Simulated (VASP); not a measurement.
# Which magnetic order does MnAs take?, part 2 of 4

Is MnAs a ferromagnet or an antiferromagnet at this level? The start is a cell from a database of measured crystal structures.

VASP 6.6.1, plane waves and PAW; the level of theory is named at each step.

Still holding for the runs below: The magnetic state follows from one typed start and may not be the lowest. The k-mesh is coarse for a metal. A U on the itinerant d states of such a compound is hard to justify; it moves the bands at the Fermi level and favours large moments.

So far, largest spin moment in the PAW sphere (μB): step 2 (magnetic order, start order fm, signs ++++) 3.83.

The database entry behind the starting cell differs from later determinations by our own check (0.1 to 0.3 % short, probably kX units), so it need not match the best structure at ambient conditions.

### 3. Magnetic order, start order AFM 1, signs +-+-

This step: LDA, DFT+U (Mn d 3 eV), spin-polarised, from moments of both signs; plane waves and PAW (As, Mn) (VASP 6.6.1).

INCAR

```
SYSTEM = MnAs
PREC = Accurate
ENCUT = 350
EDIFF = 1E-06
NELM = 150
ISMEAR = 0
SIGMA = 0.05
LREAL = .FALSE.
ALGO = Normal
GGA = CA
NBANDS = 38
ISPIN = 2
MAGMOM = 0 0 0 0 4 -4 4 -4
LDAU = .TRUE.
LDAUTYPE = 2
LDAUL = -1 2
LDAUU = 0 3
LDAUJ = 0 0
LDAUPRINT = 1
LASPH = .TRUE.
LMAXMIX = 4
LORBIT = 11
LWAVE = .FALSE.
LCHARG = .TRUE.
AMIX = 0.2
BMIX = 1E-04
AMIX_MAG = 0.8
BMIX_MAG = 1E-04
```

POSCAR

```
MnAs
1.0
    7.4200000000      0.0000000000      0.0000000000
   -1.8550000000      3.2129542480      0.0000000000
    0.0000000000      0.0000000000      5.6910000000
As Mn
4 4
Direct
    0.3333333334      0.3333333333      0.7500000000
    0.8333333333      0.3333333333      0.7500000000
    0.1666666666      0.6666666667      0.2500000000
    0.6666666666      0.6666666667      0.2500000000
    0.0000000000      0.0000000000      0.5000000000
    0.5000000000      0.0000000000      0.5000000000
    0.0000000000      0.0000000000      0.0000000000
    0.5000000000      0.0000000000      0.0000000000
```

KPOINTS

```
Automatic mesh
0
Gamma
5 5 3
0 0 0
```

The projector-augmented-wave data sets are As and Mn (LDA family, release 64).

Started as:

```
$ mpirun -np 1 vasp_std
```

What it wrote:

```text
[... set-up lines as in an earlier step ...]
 entering main loop
       N       E                     dE             d eps       ncg     rms          rms(c)
DAV:   1     0.353757717381E+03    0.35376E+03   -0.13728E+04  2736   0.953E+02
DAV:   2    -0.165505180872E+02   -0.37031E+03   -0.35026E+03  2736   0.312E+02
DAV:   3    -0.560513401792E+02   -0.39501E+02   -0.36155E+02  4190   0.121E+02
DAV:   4    -0.580815582455E+02   -0.20302E+01   -0.19749E+01  4362   0.343E+01
DAV:   5    -0.581326877271E+02   -0.51129E-01   -0.50863E-01  4330   0.533E+00    0.220E+01
DAV:   6    -0.531645765807E+02    0.49681E+01   -0.19352E+01  4640   0.693E+01    0.157E+01
DAV:   7    -0.535229502381E+02   -0.35837E+00   -0.20213E+00  3860   0.922E+00    0.111E+01
DAV:   8    -0.535286500758E+02   -0.56998E-02   -0.16355E-01  4732   0.405E+00    0.760E+00
DAV:   9    -0.534672824344E+02    0.61368E-01   -0.65314E-02  5022   0.401E+00    0.208E+00
DAV:  10    -0.534784938062E+02   -0.11211E-01   -0.33397E-02  4400   0.324E+00    0.339E-01
DAV:  11    -0.534791440546E+02   -0.65025E-03   -0.26532E-03  4558   0.461E-01    0.189E-01
DAV:  12    -0.534792198268E+02   -0.75772E-04   -0.36934E-04  5024   0.167E-01    0.123E-01
DAV:  13    -0.534792783541E+02   -0.58527E-04   -0.11024E-04  4324   0.805E-02    0.531E-02
DAV:  14    -0.534793012532E+02   -0.22899E-04   -0.23565E-05  4498   0.652E-02    0.159E-02
DAV:  15    -0.534793009634E+02    0.28984E-06   -0.94259E-06  4266   0.257E-02
   1 F= -.53479301E+02 E0= -.53476159E+02  d E =-.628467E-02  mag=    -0.0000
```

Run time: 79 s. Hardware: 1 MPI rank of AMD EPYC 9R45, shared host; peak memory 0.19 GiB.

OUTCAR, selected parts (step 3):

```text
 Found     18 irreducible k-points:

   NELECT =      48.0000    total number of electrons

atom =   5  type =  2  l = 2

 onsite density matrix

spin component  1

  0.8867 -0.0053 -0.0039 -0.0373  0.0003
 -0.0053  0.8538 -0.0025 -0.0132 -0.0312
 -0.0039 -0.0025  0.9103 -0.0044 -0.0022
 -0.0373 -0.0132 -0.0044  0.8386 -0.0053
  0.0003 -0.0312 -0.0022 -0.0053  0.8863

spin component  2

  0.1271  0.0084 -0.0045  0.0766  0.0191
  0.0084  0.1570 -0.0086  0.0053  0.0669
 -0.0045 -0.0086  0.1084 -0.0149 -0.0026
  0.0766  0.0053 -0.0149  0.1632  0.0084
  0.0191  0.0669 -0.0026  0.0084  0.1051

 occupancies and eigenvectors

  o =  0.0551  v =  0.0000  0.0000  0.0000  0.0000  0.0000  0.4235  0.4604 -0.0000 -0.2658 -0.7335      0.0000  0.0000  0.0000  0.0000  0.0000  0.0000  0.0000  0.0000  0.0000  0.0000
  o =  0.0683  v =  0.0000  0.0000  0.0000  0.0000  0.0000  0.6413 -0.3235 -0.1812 -0.5604  0.3703      0.0000  0.0000  0.0000  0.0000  0.0000  0.0000  0.0000  0.0000  0.0000  0.0000
  o =  0.1076  v =  0.0000  0.0000  0.0000  0.0000  0.0000  0.1913 -0.0102  0.9751 -0.0176  0.1104      0.0000  0.0000  0.0000  0.0000  0.0000  0.0000  0.0000  0.0000  0.0000  0.0000
  o =  0.1929  v =  0.0000  0.0000  0.0000  0.0000  0.0000  0.2658 -0.7335  0.0000  0.4235 -0.4604      0.0000  0.0000  0.0000  0.0000  0.0000  0.0000  0.0000  0.0000  0.0000  0.0000
  o =  0.2370  v =  0.0000  0.0000  0.0000  0.0000  0.0000 -0.5496 -0.3811  0.1278 -0.6600 -0.3173      0.0000  0.0000  0.0000  0.0000  0.0000  0.0000  0.0000  0.0000  0.0000  0.0000
  o =  0.8094  v =  0.4017  0.4418  0.0652  0.7651  0.2319  0.0000  0.0000  0.0000  0.0000  0.0000      0.0000  0.0000  0.0000  0.0000  0.0000  0.0000  0.0000  0.0000  0.0000  0.0000
  o =  0.8430  v = -0.2736  0.7249  0.0000 -0.4185  0.4739  0.0000  0.0000  0.0000  0.0000  0.0000      0.0000  0.0000  0.0000  0.0000  0.0000  0.0000  0.0000  0.0000  0.0000  0.0000
  o =  0.9046  v = -0.4185 -0.4739  0.0000  0.2736  0.7249  0.0000  0.0000  0.0000  0.0000  0.0000      0.0000  0.0000  0.0000  0.0000  0.0000  0.0000  0.0000  0.0000  0.0000  0.0000
  o =  0.9073  v = -0.6842  0.2229 -0.4207  0.3861 -0.3950  0.0000  0.0000  0.0000  0.0000  0.0000      0.0000  0.0000  0.0000  0.0000  0.0000  0.0000  0.0000  0.0000  0.0000  0.0000
  o =  0.9115  v = -0.3471  0.0718  0.9048  0.1244 -0.2004  0.0000  0.0000  0.0000  0.0000  0.0000      0.0000  0.0000  0.0000  0.0000  0.0000  0.0000  0.0000  0.0000  0.0000  0.0000

atom =   6  type =  2  l = 2

 onsite density matrix

spin component  1

spin component  2

 occupancies and eigenvectors

  o =  0.0551  v =  0.4235  0.4604 -0.0000 -0.2658 -0.7335  0.0000  0.0000  0.0000  0.0000  0.0000      0.0000  0.0000  0.0000  0.0000  0.0000  0.0000  0.0000  0.0000  0.0000  0.0000
  o =  0.0683  v =  0.6413 -0.3235 -0.1812 -0.5604  0.3703  0.0000  0.0000  0.0000  0.0000  0.0000      0.0000  0.0000  0.0000  0.0000  0.0000  0.0000  0.0000  0.0000  0.0000  0.0000
  o =  0.1076  v =  0.1913 -0.0102  0.9751 -0.0176  0.1104  0.0000  0.0000  0.0000  0.0000  0.0000      0.0000  0.0000  0.0000  0.0000  0.0000  0.0000  0.0000  0.0000  0.0000  0.0000
  o =  0.1929  v =  0.2658 -0.7335  0.0000  0.4235 -0.4604  0.0000  0.0000  0.0000  0.0000  0.0000      0.0000  0.0000  0.0000  0.0000  0.0000  0.0000  0.0000  0.0000  0.0000  0.0000
  o =  0.2370  v = -0.5496 -0.3811  0.1278 -0.6600 -0.3173  0.0000  0.0000  0.0000  0.0000  0.0000      0.0000  0.0000  0.0000  0.0000  0.0000  0.0000  0.0000  0.0000  0.0000  0.0000
  o =  0.8094  v =  0.0000  0.0000  0.0000  0.0000  0.0000  0.4017  0.4418  0.0652  0.7651  0.2319      0.0000  0.0000  0.0000  0.0000  0.0000  0.0000  0.0000  0.0000  0.0000  0.0000
  o =  0.8430  v =  0.0000  0.0000  0.0000  0.0000  0.0000 -0.2736  0.7249  0.0000 -0.4185  0.4739      0.0000  0.0000  0.0000  0.0000  0.0000  0.0000  0.0000  0.0000  0.0000  0.0000
  o =  0.9046  v =  0.0000  0.0000  0.0000  0.0000  0.0000 -0.4185 -0.4739  0.0000  0.2736  0.7249      0.0000  0.0000  0.0000  0.0000  0.0000  0.0000  0.0000  0.0000  0.0000  0.0000
  o =  0.9073  v =  0.0000  0.0000  0.0000  0.0000  0.0000 -0.6842  0.2229 -0.4207  0.3861 -0.3950      0.0000  0.0000  0.0000  0.0000  0.0000  0.0000  0.0000  0.0000  0.0000  0.0000
  o =  0.9115  v =  0.0000  0.0000  0.0000  0.0000  0.0000 -0.3471  0.0718  0.9048  0.1244 -0.2004      0.0000  0.0000  0.0000  0.0000  0.0000  0.0000  0.0000  0.0000  0.0000  0.0000

atom =   7  type =  2  l = 2

 onsite density matrix

spin component  1

  0.8867  0.0053 -0.0039  0.0373  0.0003
  0.0053  0.8538  0.0025 -0.0132  0.0312
 -0.0039  0.0025  0.9103  0.0044 -0.0022
  0.0373 -0.0132  0.0044  0.8386  0.0053
  0.0003  0.0312 -0.0022  0.0053  0.8863

spin component  2

  0.1271 -0.0084 -0.0045 -0.0766  0.0191
 -0.0084  0.1570  0.0086  0.0053 -0.0669
 -0.0045  0.0086  0.1084  0.0149 -0.0026
 -0.0766  0.0053  0.0149  0.1632 -0.0084
  0.0191 -0.0669 -0.0026 -0.0084  0.1051

 occupancies and eigenvectors

  o =  0.0551  v =  0.0000  0.0000  0.0000  0.0000  0.0000  0.4235 -0.4604 -0.0000  0.2658 -0.7335      0.0000  0.0000  0.0000  0.0000  0.0000  0.0000  0.0000  0.0000  0.0000  0.0000
  o =  0.0683  v =  0.0000  0.0000  0.0000  0.0000  0.0000  0.6413  0.3235 -0.1812  0.5604  0.3703      0.0000  0.0000  0.0000  0.0000  0.0000  0.0000  0.0000  0.0000  0.0000  0.0000
[...]
atom =   8  type =  2  l = 2

 onsite density matrix

spin component  1

spin component  2

 occupancies and eigenvectors

  o =  0.0551  v =  0.4235 -0.4604 -0.0000  0.2658 -0.7335  0.0000  0.0000  0.0000  0.0000  0.0000      0.0000  0.0000  0.0000  0.0000  0.0000  0.0000  0.0000  0.0000  0.0000  0.0000
  o =  0.0683  v =  0.6413  0.3235 -0.1812  0.5604  0.3703  0.0000  0.0000  0.0000  0.0000  0.0000      0.0000  0.0000  0.0000  0.0000  0.0000  0.0000  0.0000  0.0000  0.0000  0.0000
  o =  0.1076  v =  0.1913  0.0102  0.9751  0.0176  0.1104  0.0000  0.0000  0.0000  0.0000  0.0000      0.0000  0.0000  0.0000  0.0000  0.0000  0.0000  0.0000  0.0000  0.0000  0.0000
  o =  0.1929  v =  0.2658  0.7335  0.0000 -0.4235 -0.4604  0.0000  0.0000  0.0000  0.0000  0.0000      0.0000  0.0000  0.0000  0.0000  0.0000  0.0000  0.0000  0.0000  0.0000  0.0000
  o =  0.2370  v = -0.5496  0.3811  0.1278  0.6600 -0.3173  0.0000  0.0000  0.0000  0.0000  0.0000      0.0000  0.0000  0.0000  0.0000  0.0000  0.0000  0.0000  0.0000  0.0000  0.0000
  o =  0.8094  v =  0.0000  0.0000  0.0000  0.0000  0.0000  0.4017 -0.4418  0.0652 -0.7651  0.2319      0.0000  0.0000  0.0000  0.0000  0.0000  0.0000  0.0000  0.0000  0.0000  0.0000
  o =  0.8430  v =  0.0000  0.0000  0.0000  0.0000  0.0000 -0.2736 -0.7249  0.0000  0.4185  0.4739      0.0000  0.0000  0.0000  0.0000  0.0000  0.0000  0.0000  0.0000  0.0000  0.0000
  o =  0.9046  v =  0.0000  0.0000  0.0000  0.0000  0.0000 -0.4185  0.4739  0.0000 -0.2736  0.7249      0.0000  0.0000  0.0000  0.0000  0.0000  0.0000  0.0000  0.0000  0.0000  0.0000
  o =  0.9073  v =  0.0000  0.0000  0.0000  0.0000  0.0000 -0.6842 -0.2229 -0.4207 -0.3861 -0.3950      0.0000  0.0000  0.0000  0.0000  0.0000  0.0000  0.0000  0.0000  0.0000  0.0000
  o =  0.9115  v =  0.0000  0.0000  0.0000  0.0000  0.0000 -0.3471 -0.0718  0.9048 -0.1244 -0.2004      0.0000  0.0000  0.0000  0.0000  0.0000  0.0000  0.0000  0.0000  0.0000  0.0000

 E-fermi :   5.6754

 spin component 1
 k-point     1 :       0.0000    0.0000    0.0000
  band No.  band energies     occupation
    ...
     18       3.1046      1.00000
     19       3.6860      1.00000
     20       3.7387      1.00000
     21       4.4678      1.00000
     22       5.2325      1.00000
     23       5.8212      0.00002
     24       6.2896      0.00000
     25       6.2943      0.00000
     26       6.3046      0.00000
     27       6.9768      0.00000
    ...

 k-point     2 :       0.2000    0.0000    0.0000
  band No.  band energies     occupation
    ...
     19       3.4642      1.00000
     20       4.0431      1.00000
     21       4.5209      1.00000
     22       4.9926      1.00000
     23       5.3334      1.00000
     24       5.6824      0.42133
     25       6.0439      0.00000
     26       6.9254      0.00000
     27       6.9567      0.00000
     28       7.0706      0.00000
    ...

 k-point     3 :       0.4000    0.0000    0.0000
  band No.  band energies     occupation
    ...
     20       3.7844      1.00000
     21       4.4020      1.00000
     22       4.5575      1.00000
     23       5.1726      1.00000
     24       5.3784      1.00000
     25       5.7783      0.00180
     26       6.9245      0.00000
     27       7.1735      0.00000
     28       7.3214      0.00000
     29       7.4730      0.00000
    ...

 k-point     4 :       0.0000    0.2000    0.0000
  band No.  band energies     occupation
    ...
     20       3.4985      1.00000
     21       3.5309      1.00000
     22       4.5732      1.00000
     23       4.9010      1.00000
     24       5.5597      0.99947
     25       5.9853      0.00000
     26       6.2428      0.00000
     27       6.6772      0.00000
     28       7.4046      0.00000
     29       7.5733      0.00000
    ...

  Total       -3.4280205     -2.3684283     -0.7871905     -0.9176338      0.0000000      0.0000000
  in kB      -40.4815344    -27.9687972     -9.2959412    -10.8363483      0.0000000      0.0000000
  external PRESSURE =     -25.9154243 kB  Pullay stress =       0.0000000 kB

 POSITION                                       TOTAL-FORCE (eV/Angst)
 -----------------------------------------------------------------------------------
      1.85500      1.07098      4.26825        -0.000765     -0.000442      0.000000
      5.56500      1.07098      4.26825        -0.000765     -0.000442     -0.000000
     -0.00000      2.14197      1.42275         0.000765      0.000442      0.000000
      3.71000      2.14197      1.42275         0.000765      0.000442      0.000000
      0.00000      0.00000      2.84550         0.000000      0.000000     -0.000000
      3.71000      0.00000      2.84550         0.000000      0.000000      0.000000
      0.00000      0.00000      0.00000         0.000000     -0.000000     -0.000000
      3.71000      0.00000      0.00000         0.000000      0.000000     -0.000000
 -----------------------------------------------------------------------------------
    total drift:                                0.000000     -0.000000     -0.000000

  FREE ENERGIE OF THE ION-ELECTRON SYSTEM (eV)
  ---------------------------------------------------
  free  energy   TOTEN  =       -53.4793009634 eV

  energy  without entropy=      -53.4730162932  energy(sigma->0) =      -53.47615863

 total charge
# of ion       s       p       d       tot
------------------------------------------
    1        1.235   1.550   0.044   2.829
    2        1.235   1.550   0.044   2.829
    3        1.235   1.550   0.044   2.829
    4        1.235   1.550   0.044   2.829
    5        0.294   0.317   5.014   5.624
    6        0.294   0.317   5.014   5.624
    7        0.294   0.317   5.014   5.624
    8        0.294   0.317   5.014   5.624
--------------------------------------------------
tot          6.113   7.470  20.231  33.815

 magnetization (x)
# of ion       s       p       d       tot
------------------------------------------
    1       -0.008   0.022  -0.003   0.011
    2        0.008  -0.022   0.003  -0.011
    3        0.008  -0.022   0.003  -0.011
    4       -0.008   0.022  -0.003   0.011
    5        0.017   0.021   3.707   3.745
    6       -0.017  -0.021  -3.707  -3.745
    7        0.017   0.021   3.707   3.745
    8       -0.017  -0.021  -3.707  -3.745
--------------------------------------------------
tot          0.000  -0.000   0.000  -0.000

[... 9 parts as in an earlier step ...]

[... 4 further parts left out ...]
```

Numbers from this step:

- electronic cycles: 15
- free energy (TOTEN): -53.4793 eV
- energy at zero smearing: -53.4762 eV
- Fermi energy: 5.675 eV

Spin moment in the PAW sphere by atom:

```
atom  spin moment in the PAW sphere (μB)
 As1                                0.01
 As2                               -0.01
 As3                               -0.01
 As4                                0.01
 Mn5                                3.75
 Mn6                               -3.75
 Mn7                                3.75
 Mn8                               -3.75
```

Spin density in the ac plane at fractional y = 0.000, with atoms of Mn within 0.2 Å of it.

Ten even steps from '0' (-4.4 e/Å³) to '9' (4.5 e/Å³), each cell a mean:
```
865544444311344445557
655544444434444444555
555444444444444444455
544444544444444444445
554444444444444444455
555444444444444444555
765544444322444445557
975544444201344445568
865544444311344445557
655544444433444444555
555444444444444444455
544444444444445444445
554444444444444444455
555444444444444444555
765544444322444444556
975544444200344445568
```
Columns run along a (7.4 Å), rows up along c (5.7 Å). Atoms in or near the plane, at fractional coordinates: Mn at (0.00, 0.50), Mn at (0.50, 0.50), Mn at (0.00, 0.00), Mn at (0.50, 0.00).

Valence density in the ac plane at fractional y = 0.000, with atoms of Mn within 0.2 Å of it. It is the smooth field of the valence electrons, not physical close to the nuclei.

Ten even steps from '0' (0.1 e/Å³) to '9' (5.7 e/Å³), each cell a mean:
```
730000000376200000015
210000000121000000001
000000000000000000000
000000000000000000000
000000000000000000000
100000000010000000000
520000000254100000014
951000000497200000027
730000000376200000015
210000000121000000001
000000000000000000000
000000000000000000000
000000000000000000000
100000000010000000000
520000000254100000013
951000000497200000027
```
Columns run along a (7.4 Å), rows up along c (5.7 Å). Atoms in or near the plane, at fractional coordinates: Mn at (0.00, 0.50), Mn at (0.50, 0.50), Mn at (0.00, 0.00), Mn at (0.50, 0.00).

The largest moment at the end is 3.75 μB, and the moments of the cell sum to 0.00 μB.

### 4. Magnetic order, start order AFM 2, signs ++--

INCAR, as its differences from that of step 3:

```diff
@@ -12,3 +12,3 @@
 ISPIN = 2
-MAGMOM = 0 0 0 0 4 -4 4 -4
+MAGMOM = 0 0 0 0 4 4 -4 -4
 LDAU = .TRUE.
@@ -23,3 +23,3 @@
 LWAVE = .FALSE.
-LCHARG = .TRUE.
+LCHARG = .FALSE.
 AMIX = 0.2
```

POSCAR is that of step 3.

KPOINTS is that of step 3.

Started as:

```
$ mpirun -np 1 vasp_std
```

What it wrote:

```text
[... set-up lines as in an earlier step ...]
 entering main loop
       N       E                     dE             d eps       ncg     rms          rms(c)
DAV:   1     0.352846684950E+03    0.35285E+03   -0.13726E+04  2736   0.953E+02
DAV:   2    -0.175057997324E+02   -0.37035E+03   -0.35021E+03  2736   0.311E+02
DAV:   3    -0.562131080876E+02   -0.38707E+02   -0.35683E+02  4154   0.121E+02
DAV:   4    -0.583090382873E+02   -0.20959E+01   -0.20387E+01  4338   0.345E+01
[...]
DAV:  14    -0.535074285653E+02   -0.33731E-04   -0.30777E-05  5010   0.770E-02    0.177E-02
DAV:  15    -0.535074272956E+02    0.12697E-05   -0.12688E-05  4386   0.282E-02    0.961E-03
DAV:  16    -0.535074270290E+02    0.26660E-06   -0.32121E-06  3092   0.284E-02
   1 F= -.53507427E+02 E0= -.53503627E+02  d E =-.760073E-02  mag=     0.0000
```

Wall time 92 s (1 MPI rank); peak memory 0.18 GiB.

OUTCAR, selected parts (step 4):

```text
  Total       -2.8648228     -2.8276595     -1.5427801     -0.0321843      0.0000000      0.0000000
  in kB      -33.8307253    -33.3918642    -18.2187084     -0.3800648      0.0000000      0.0000000
  external PRESSURE =     -28.4804326 kB  Pullay stress =       0.0000000 kB

 POSITION                                       TOTAL-FORCE (eV/Angst)
 -----------------------------------------------------------------------------------
      1.85500      1.07098      4.26825        -0.068405     -0.039494      0.000000
      5.56500      1.07098      4.26825        -0.068405     -0.039494      0.000000
     -0.00000      2.14197      1.42275         0.068405      0.039494      0.000000
      3.71000      2.14197      1.42275         0.068405      0.039494      0.000000
      0.00000      0.00000      2.84550        -0.000000     -0.000000      0.000000
      3.71000      0.00000      2.84550        -0.000000     -0.000000     -0.000000
      0.00000      0.00000      0.00000        -0.000000     -0.000000      0.000000
      3.71000      0.00000      0.00000        -0.000000     -0.000000     -0.000000
 -----------------------------------------------------------------------------------
    total drift:                                0.000000     -0.000000     -0.000000

  FREE ENERGIE OF THE ION-ELECTRON SYSTEM (eV)
  ---------------------------------------------------
  free  energy   TOTEN  =       -53.5074270290 eV

  energy  without entropy=      -53.4998262961  energy(sigma->0) =      -53.50362666

 magnetization (x)
# of ion       s       p       d       tot
------------------------------------------
    1        0.000   0.000   0.000   0.000
    2        0.000   0.000   0.000   0.000
    3        0.000   0.000   0.000   0.000
    4        0.000   0.000   0.000   0.000
    5        0.032   0.038   3.694   3.765
    6        0.032   0.038   3.694   3.765
    7       -0.032  -0.038  -3.694  -3.765
    8       -0.032  -0.038  -3.694  -3.765
--------------------------------------------------
tot         -0.000   0.000   0.000   0.000

[... 2 parts as in an earlier step ...]

[... 1 further part left out ...]
[key lines of the parts left out:]
E-fermi :   5.5449
```

The largest moment at the end is 3.77 μB, and the moments of the cell sum to 0.00 μB.

(Continued in part 3 of 4.)

[Lines on the potential files, build, host, timing and source positions are cut from VASP's logs without a mark.]

[Logs are printed without paths, hosts, clocks, repeated set-up lines and the standing remarks that a program may print on its own settings, such as how far it seeks lower states.]

[Hosts, paths, dates, database ids (printed as entryN), source tags and the programs' standing remarks are cut or masked in the printed files.]

[In band tables of VASP the shares of atoms and orbitals are scaled to a sum of 1 inside the atoms' spheres.]

[Runs that stopped without an error message from VASP are left out.]
